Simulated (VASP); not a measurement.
# Na3Y4S8 (a cell with a defect) in VASP: further runs, part 2 of 2

VASP 6.6.1. The steps go on from the part before.

## Step 5: Single point, PBE

File INCAR:

```
SYSTEM = Na3Y4S8
PREC = Accurate
ENCUT = 520
EDIFF = 1E-6
ISMEAR = -1
SIGMA = 0.05
LREAL = Auto
LASPH = .True.
NELM = 80
ALGO = Fast
ISIF = 2
LWAVE = .False.
LCHARG = .False.
GGA = PE
NBANDS = 70
```

File KPOINTS:

```
regular mesh
0
Gamma
  2 2 2
  0 0 0
```

File POSCAR:

```
Na3Y4S8
1.0
    7.9239695500      0.0000005800      0.0000002000
   -3.9619852700      6.8623586400     -0.0000001000
   -1.9809926400      1.1437263400      6.6249779500
Y Na S
4 3 8
Direct
    0.2362357633      0.2513595711      0.4720406621
    0.2628954895      0.7467324385      0.5294431240
    0.7582665463      0.2461031458      0.5078151049
    0.7408648359      0.7519878734      0.4936749906
    0.0174909057      0.0158971695      0.0053604704
    0.4816371785     -0.0178181232     -0.0038776126
    0.7495510851      0.4990048243      0.0007628554
    0.1251438673      0.3690268266      0.7253723783
    0.3856180839      0.1135117721      0.2739984869
    0.1135215680      0.8845863284      0.7274819784
    0.3739924383      0.6290646148      0.2761130681
    0.5946143318      0.3619971465      0.6897483964
    0.8622658887      0.1202852254      0.2558471669
    0.6368675651      0.8778078348      0.7456385512
    0.9045201463      0.6360967733      0.3117356614
```

Potentials or basis: VASP PAW PBE potentials, release 64 (Y_sv, Na_pv, S).

The run is started by

```bash
$ cat potpaw_PBE.64/Y_sv/POTCAR potpaw_PBE.64/Na_pv/POTCAR potpaw_PBE.64/S/POTCAR > POTCAR
$ mpirun -np 1 vasp_std > vasp.out
```

OUTCAR:

```text
SYSTEM = Na3Y4S8
   PREC = Accurate
   ENCUT = 520
   EDIFF = 1E-6
   ISMEAR = -1
   LREAL = Auto
   LASPH = .True.
   NELM = 80
   ISIF = 2
   GGA = PE

 ion  position               nearest neighbor table
   1  0.236  0.251  0.472-  12 2.64  11 2.70  13 2.73   8 2.73   9 2.76  10 2.80   3 3.84   4 3.94
                             2 3.95   4 3.99   2 4.01   3 4.09
   2  0.263  0.747  0.529-  15 2.64   8 2.70  14 2.73  11 2.73  10 2.76   9 2.80   4 3.84   3 3.94
                             1 3.95   3 3.99   1 4.01   4 4.09
   3  0.758  0.246  0.508-  12 2.63   8 2.69  13 2.73  14 2.75   9 2.76  15 2.77   7 3.55   1 3.84
                             4 3.88   2 3.94   2 3.99   4 4.05   1 4.09
[... 804 lines left out ...]
    -1.980992640  1.143726340  6.624977950    -0.000000004 -0.000000000  0.150943897

 POSITION                                       TOTAL-FORCE (eV/Angst)
 -----------------------------------------------------------------------------------
     -0.05907      2.26481      3.12726        -0.016343      0.003973     -0.018010
     -1.92419      5.72988      3.50755         0.016359     -0.004071      0.018175
      4.02745      2.26965      3.36426        -0.001786      0.011493     -0.015482
      1.91326      5.72504      3.27059         0.002060     -0.011867      0.015937
      0.06499      0.11522      0.03551         0.000345      0.003302     -0.006020
     -2.04822      7.87938      6.59929        -0.000342     -0.003261      0.006783
      3.96086      3.42522      0.00505        -0.000158      0.000064     -0.000072
     -1.90740      3.36202      4.80558         0.008402      0.003284     -0.008810
      2.06310      1.09234      1.81523         0.006216      0.001084      0.004562
     -4.04631      6.90239      4.81955        -0.006104     -0.001462     -0.004248
     -0.07582      4.63267      1.82924        -0.008936     -0.002528      0.006998
      1.91109      3.27304      4.56957         0.000960     -0.008237     -0.023185
      5.84917      1.11806      1.69498         0.002555      0.016789      0.013877
      0.09155      6.87664      4.93984        -0.003122     -0.015876     -0.013297
      4.02964      4.72166      2.06524        -0.000105      0.007313      0.022791
 -----------------------------------------------------------------------------------
    total drift:                                0.000813      0.001781     -0.002082

  FREE ENERGIE OF THE ION-ELECTRON SYSTEM (eV)
  ---------------------------------------------------
  free  energy   TOTEN  =       -88.1331012366 eV

  energy  without entropy=      -88.0723111665  energy(sigma->0) =      -88.10270620
```

OSZICAR:

```text
N       E                     dE             d eps       ncg     rms          rms(c)
DAV:   1     0.978847257007E+03    0.97885E+03   -0.51314E+04  1120   0.158E+03
DAV:   2     0.349711062096E+02   -0.94388E+03   -0.90028E+03  1254   0.406E+02
DAV:   3    -0.850875366071E+02   -0.12006E+03   -0.11780E+03  1476   0.136E+02
DAV:   4    -0.938835219728E+02   -0.87960E+01   -0.87264E+01  1808   0.333E+01
[... 25 lines left out ...]
RMM:  30    -0.881331292081E+02    0.34787E-05   -0.28317E-05  1615   0.125E-02    0.727E-02
RMM:  31    -0.881331173414E+02    0.11867E-04   -0.93763E-06  1323   0.946E-03    0.543E-02
RMM:  32    -0.881331026457E+02    0.14696E-04   -0.12309E-05  1629   0.137E-02    0.317E-02
RMM:  33    -0.881331008674E+02    0.17783E-05   -0.28937E-06   949   0.686E-03    0.273E-02
RMM:  34    -0.881331012366E+02   -0.36916E-06   -0.73302E-07   788   0.377E-03
   1 F= -.88133101E+02 E0= -.88102706E+02  d E =-.607901E-01
```

Run time: 8.9 min. Hardware: 1 thread of Intel Xeon Platinum 8488C (Sapphire Rapids), shared host; peak memory 0.51 GiB.

Results:

* Free energy: -88.1331 eV
* Pressure: 2.5 GPa
* Largest force: 0.025 eV/Å
* Band gap on the k mesh: none (metal or under the smearing width)

Forces in eV/Å, atoms in the order of the input:
```
Y   -0.016  0.004 -0.018
Y    0.016 -0.004  0.018
Y   -0.002  0.011 -0.015
Y    0.002 -0.012  0.016
Na   0.000  0.003 -0.006
Na   0.000 -0.003  0.007
Na   0.000  0.000  0.000
S    0.008  0.003 -0.009
S    0.006  0.001  0.005
S   -0.006 -0.001 -0.004
S   -0.009 -0.003  0.007
S    0.001 -0.008 -0.023
S    0.003  0.017  0.014
S   -0.003 -0.016 -0.013
S    0.000  0.007  0.023
```

Stress tensor (GPa, compression positive):
```
1.77 0.10 0.09
0.10 1.66 2.12
0.09 2.12 4.03
```

Levels at points of the mesh, in eV from the Fermi level:
```tsv
k point	band 54	band 55	band 56	band 57	band 58	band 59	band 60	band 61
(0.00, 0.00, 0.00)	-0.53	-0.04	0.10	0.11	2.59	2.94	3.05	3.63
(0.50, 0.00, 0.00)	-0.43	-0.26	-0.14	-0.13	3.18	3.35	3.70	3.84
(0.00, 0.50, 0.00)	-0.39	-0.35	-0.13	-0.13	3.24	3.40	3.67	3.68
(0.50, 0.50, 0.00)	-0.41	-0.33	-0.20	-0.03	3.04	3.34	3.83	3.85
(0.00, 0.00, 0.50)	-0.64	-0.50	0.01	0.03	2.57	2.70	2.96	3.67
(0.50, 0.00, 0.50)	-0.50	-0.33	-0.26	-0.25	2.99	3.13	3.67	3.74
(0.00, 0.50, 0.50)	-0.52	-0.47	-0.42	-0.12	3.04	3.18	3.62	3.72
(0.50, 0.50, 0.50)	-0.47	-0.35	-0.24	-0.23	2.96	3.09	3.46	3.55
```

Caveat: the k mesh is coarse (spacing up to 0.47 Å⁻¹), so the values aren't converged.

## Step 6: Single point, PBE

File INCAR:

```
ALGO     = Fast           # electronic algorithm
EDIFF    = 1E-6           # SCF threshold, eV
ENCUT    = 520            # plane-wave cutoff, eV
GGA      = PE             # functional
ISIF     = 2              # what is computed and relaxed
ISMEAR   = -1             # smearing method
LASPH    = T              # aspherical terms in the spheres
LCHARG   = T              # write CHGCAR
LELF     = T              # ELF
LREAL    = Auto         
LVHAR    = T            
LWAVE    = F              # write WAVECAR
NBANDS   = 70             # bands
NELM     = 80             # most SCF steps
PREC     = Accurate       # precision mode
SIGMA    = 0.05           # smearing width, eV
```

File KPOINTS:

```
k-points
0
Gamma
  2 2 2
```

File POSCAR:

```
Na3Y4S8
1.0
    7.9239695500      0.0000005800      0.0000002000
   -3.9619852700      6.8623586400     -0.0000001000
   -1.9809926400      1.1437263400      6.6249779500
Y Na S
4 3 8
Direct
    0.2392644487      0.2507380261      0.4759229391
    0.2613816125      0.7455941515      0.5268186624
    0.7552611639      0.2475856148      0.5054122291
    0.7405607674      0.7511822719      0.4948669945
    0.0175209040      0.0143297186      0.0050338278
    0.4852819435     -0.0158399616     -0.0032715729
    0.8364813513      0.5004898114     -0.0012354935
    0.1230684935      0.3687857999      0.7252884536
    0.3835188913      0.1108212427      0.2761059657
    0.1139454231      0.8810915934      0.7296504384
    0.3736382720      0.6272284388      0.2754979717
    0.5964402469      0.3650287157      0.6978607253
    0.8657171053      0.1220005250      0.2566095845
    0.6362578021      0.8810592917      0.7416955948
    0.8981140445      0.6346162428      0.3056003958
```

Potentials or basis: VASP PAW PBE potentials, release 64 (Y_sv, Na_pv, S).

The run is started by

```bash
$ cat potpaw_PBE.64/Y_sv/POTCAR potpaw_PBE.64/Na_pv/POTCAR potpaw_PBE.64/S/POTCAR > POTCAR
$ mpirun -np 1 vasp_std > vasp.out
```

OUTCAR:

```text
EDIFF = 1E-6
   ENCUT = 520
   GGA = PE
   ISIF = 2
   ISMEAR = -1
   LASPH = T
   LREAL = Auto
   NELM = 80
   PREC = Accurate

 ion  position               nearest neighbor table
   1  0.239  0.251  0.476-  12 2.64  11 2.70  13 2.73   8 2.73   9 2.75  10 2.81   3 3.89   2 3.95
                             4 3.96   4 3.97   2 4.00   3 4.05
   2  0.261  0.746  0.527-  15 2.68   8 2.70  11 2.73  14 2.73  10 2.76   9 2.77   4 3.84   3 3.95
                             1 3.95   3 3.98   1 4.00   4 4.09
   3  0.755  0.248  0.505-  12 2.67   8 2.70  14 2.74  13 2.74   9 2.75  15 2.76   1 3.89   4 3.90
                             2 3.95   2 3.98   4 4.03   1 4.05
   4  0.741  0.751  0.495-  15 2.64  11 2.69  14 2.72  12 2.77  13 2.77  10 2.77   2 3.84   3 3.90
                             1 3.96   1 3.97   3 4.03   2 4.09
   5  0.018  0.014  0.005-
   6  0.485  0.984  0.997-
   7  0.836  0.500  0.999-  15 2.48  12 2.49
   8  0.123  0.369  0.725-   3 2.70   2 2.70   1 2.73
   9  0.384  0.111  0.276-   1 2.75   3 2.75   2 2.77
  10  0.114  0.881  0.730-   2 2.76   4 2.77   1 2.81
  11  0.374  0.627  0.275-   4 2.69   1 2.70   2 2.73
  12  0.596  0.365  0.698-   7 2.49   1 2.64   3 2.67   4 2.77
  13  0.866  0.122  0.257-   1 2.73   3 2.74   4 2.77
  14  0.636  0.881  0.742-   4 2.72   2 2.73   3 2.74
  15  0.898  0.635  0.306-   7 2.48   4 2.64   2 2.68   3 2.76

  LATTYP: Found a base centered monoclinic cell.
 ALAT       =    13.7247178524
 B/A-ratio  =     0.5773502698
 C/A-ratio  =     0.5106672650
 COS(beta)  =    -0.3263703749

  Lattice vectors:

 A1 = (   3.9619852700,  -6.8623586400,   0.0000001000)
 A2 = (   7.9239695500,   0.0000005800,   0.0000002000)
 A3 = (  -1.9809926400,   1.1437263400,   6.6249779500)

Analysis of symmetry for initial positions (statically):
[... 166 lines left out ...]
 RMM-DIIS sequential band-by-band and
  energy-cutoff  :      520.00
  volume of cell :      360.25
 maximum number of plane-waves:      9712
 NGX is ok and might be reduce to    60
   NGX = 29   NGY = 29   NGZ = 27

 number of electron     113.0000001 magnetization

 Free energy of the ion-electron system (eV)
  ---------------------------------------------------
  ext. energy  EPLUGINS =         0.00000000
  ---------------------------------------------------
  free energy    TOTEN  =       -88.41110767 eV

  energy without entropy =      -88.35271740  energy(sigma->0) =      -88.38191254

 E-fermi :   1.7576     XC(G=0):  -8.8852

 val. band max:        1.7281546597   @ k =   0.0000   0.0000   0.0000
 cond. band min:       1.7795801403   @ k =   0.0000   0.0000   0.5000
 fundamental gap:      0.0514254806
 Fermi energy:         1.7576033422

 k-point     1 :       0.0000    0.0000    0.0000
  band No.  band energies     occupation
      1     -39.4782      2.00000
      2     -39.4585      2.00000
      3     -39.4375      2.00000
      4     -39.4084      2.00000
      5     -20.6621      2.00000
      6     -20.6475      2.00000
[... 557 lines left out ...]
     67       6.5410      0.00000
     68       6.7525      0.00000
 [bands above 68 left out]

------------------------ aborting loop because EDIFF is reached ----------------------------------------

  FORCE on cell =-STRESS in cart. coord.  units (eV):
  Direction    XX          YY          ZZ          XY          YZ          ZX
  --------------------------------------------------------------------------------------
  -------------------------------------------------------------------------------------
  Total        3.8785624      3.4204904      7.8770620      0.1006680      3.6816885      0.0684821
  in kB       17.2496664     15.2124195     35.0327459      0.4477148     16.3740819      0.3045698
  external PRESSURE =      22.4982773 kB  Pullay stress =       0.0000000 kB

 VOLUME and BASIS-vectors are now :
 -----------------------------------------------------------------------------
  energy-cutoff  :      520.00
  volume of cell :      360.25
      direct lattice vectors                 reciprocal lattice vectors
     7.923969550  0.000000580  0.000000200     0.126199368  0.072861252  0.025157320
    -3.961985270  6.862358640 -0.000000100    -0.000000010  0.145722486 -0.025157316
    -1.980992640  1.143726340  6.624977950    -0.000000004 -0.000000000  0.150943897

 POSITION                                       TOTAL-FORCE (eV/Angst)
 -----------------------------------------------------------------------------------
     -0.04030      2.26498      3.15298        -0.039327      0.006615      0.006505
     -1.92648      5.71907      3.49016        -0.038234     -0.016162     -0.009767
      4.00252      2.27707      3.34834        -0.075467      0.018557     -0.026451
      1.91168      5.72087      3.27848        -0.047952     -0.008761      0.027996
      0.07209      0.10409      0.03335        -0.035208     -0.006928     -0.009080
     -2.02838      7.89364      6.60330        -0.023597      0.010807      0.008411
      2.66677      4.57685      6.61679         0.689098      0.008936     -0.017976
     -1.92272      3.36027      4.80502        -0.054736      0.002292     -0.013013
      2.05296      1.07629      1.82920        -0.055858     -0.013980      0.027032
     -4.03340      6.88089      4.83392        -0.040942     -0.028252      0.006052
     -0.07013      4.61936      1.82517        -0.047288     -0.017713      0.009307
      1.89748      3.30312      4.62331        -0.065222      0.030063      0.036447
      5.86821      1.13070      1.70003        -0.021528      0.028672      0.023854
      0.08165      6.89444      4.91372        -0.058537      0.002408     -0.047864
      3.99690      4.70449      2.02460        -0.085201     -0.016554     -0.021454
 -----------------------------------------------------------------------------------
    total drift:                               -0.005141      0.004893     -0.002051

  FREE ENERGIE OF THE ION-ELECTRON SYSTEM (eV)
  ---------------------------------------------------
  free  energy   TOTEN  =       -88.4111076692 eV

  energy  without entropy=      -88.3527174015  energy(sigma->0) =      -88.38191254
```

Wall time 7.2 min (1 thread of Intel Xeon Platinum 8488C (Sapphire Rapids), shared host); peak memory 0.48 GiB.

Results:

```
Free energy            : -88.4111 eV
Pressure               : 2.2 GPa
Largest force          : 0.689 eV/Å
Band gap on the k mesh : none (metal or under the smearing width)
```

Forces on the atoms (eV/Å):
```
Y   -0.039  0.007  0.007
Y   -0.038 -0.016 -0.010
Y   -0.075  0.019 -0.026
Y   -0.048 -0.009  0.028
Na  -0.035 -0.007 -0.009
Na  -0.024  0.011  0.008
Na   0.689  0.009 -0.018
S   -0.055  0.002 -0.013
S   -0.056 -0.014  0.027
S   -0.041 -0.028  0.006
S   -0.047 -0.018  0.009
S   -0.065  0.030  0.036
S   -0.022  0.029  0.024
S   -0.059  0.002 -0.048
S   -0.085 -0.017 -0.021
```

Stress tensor (GPa, compression positive):
```
1.72 0.04 0.03
0.04 1.52 1.64
0.03 1.64 3.50
```

Levels at points of the mesh, in eV from the Fermi level:
```tsv
k point	band 54	band 55	band 56	band 57	band 58	band 59	band 60	band 61
(0.00, 0.00, 0.00)	-0.53	-0.03	0.10	0.11	2.57	2.94	3.01	3.64
(0.50, 0.00, 0.00)	-0.42	-0.27	-0.15	-0.13	3.19	3.34	3.73	3.86
(0.00, 0.50, 0.00)	-0.40	-0.34	-0.14	-0.13	3.23	3.36	3.71	3.73
(0.50, 0.50, 0.00)	-0.42	-0.31	-0.19	-0.06	3.07	3.33	3.88	3.90
(0.00, 0.00, 0.50)	-0.64	-0.51	0.02	0.03	2.55	2.66	2.95	3.67
(0.50, 0.00, 0.50)	-0.49	-0.35	-0.28	-0.25	2.99	3.12	3.71	3.79
(0.00, 0.50, 0.50)	-0.49	-0.47	-0.41	-0.14	3.02	3.15	3.68	3.75
(0.50, 0.50, 0.50)	-0.45	-0.36	-0.27	-0.21	2.96	3.12	3.52	3.59
```

Caveat: the k mesh is coarse (spacing up to 0.47 Å⁻¹), so the values aren't converged.

## Step 7: The runs side by side

```tsv
cell	gap on the mesh (eV)	pressure (GPa)	largest force (eV/Å)
C2/m, 24.02 Å³/atom	none	0.7	0.01
P1, 24.02 Å³/atom	none	2.2	0.69
P-1, 24.02 Å³/atom	none	2.5	0.02
```

Alike in all rows: task single point; level PBE; potentials or basis VASP PAW PBE potentials, release 64 (Y_sv, Na_pv, S); no spin polarisation; k mesh 2 × 2 × 2; cutoff (eV) 520; smearing fermi-dirac 0.05 eV; the mesh is coarse, so values aren't converged.

Caveats: all runs use coarse meshes.

Absolute energies hang on the potentials; compare differences alone.
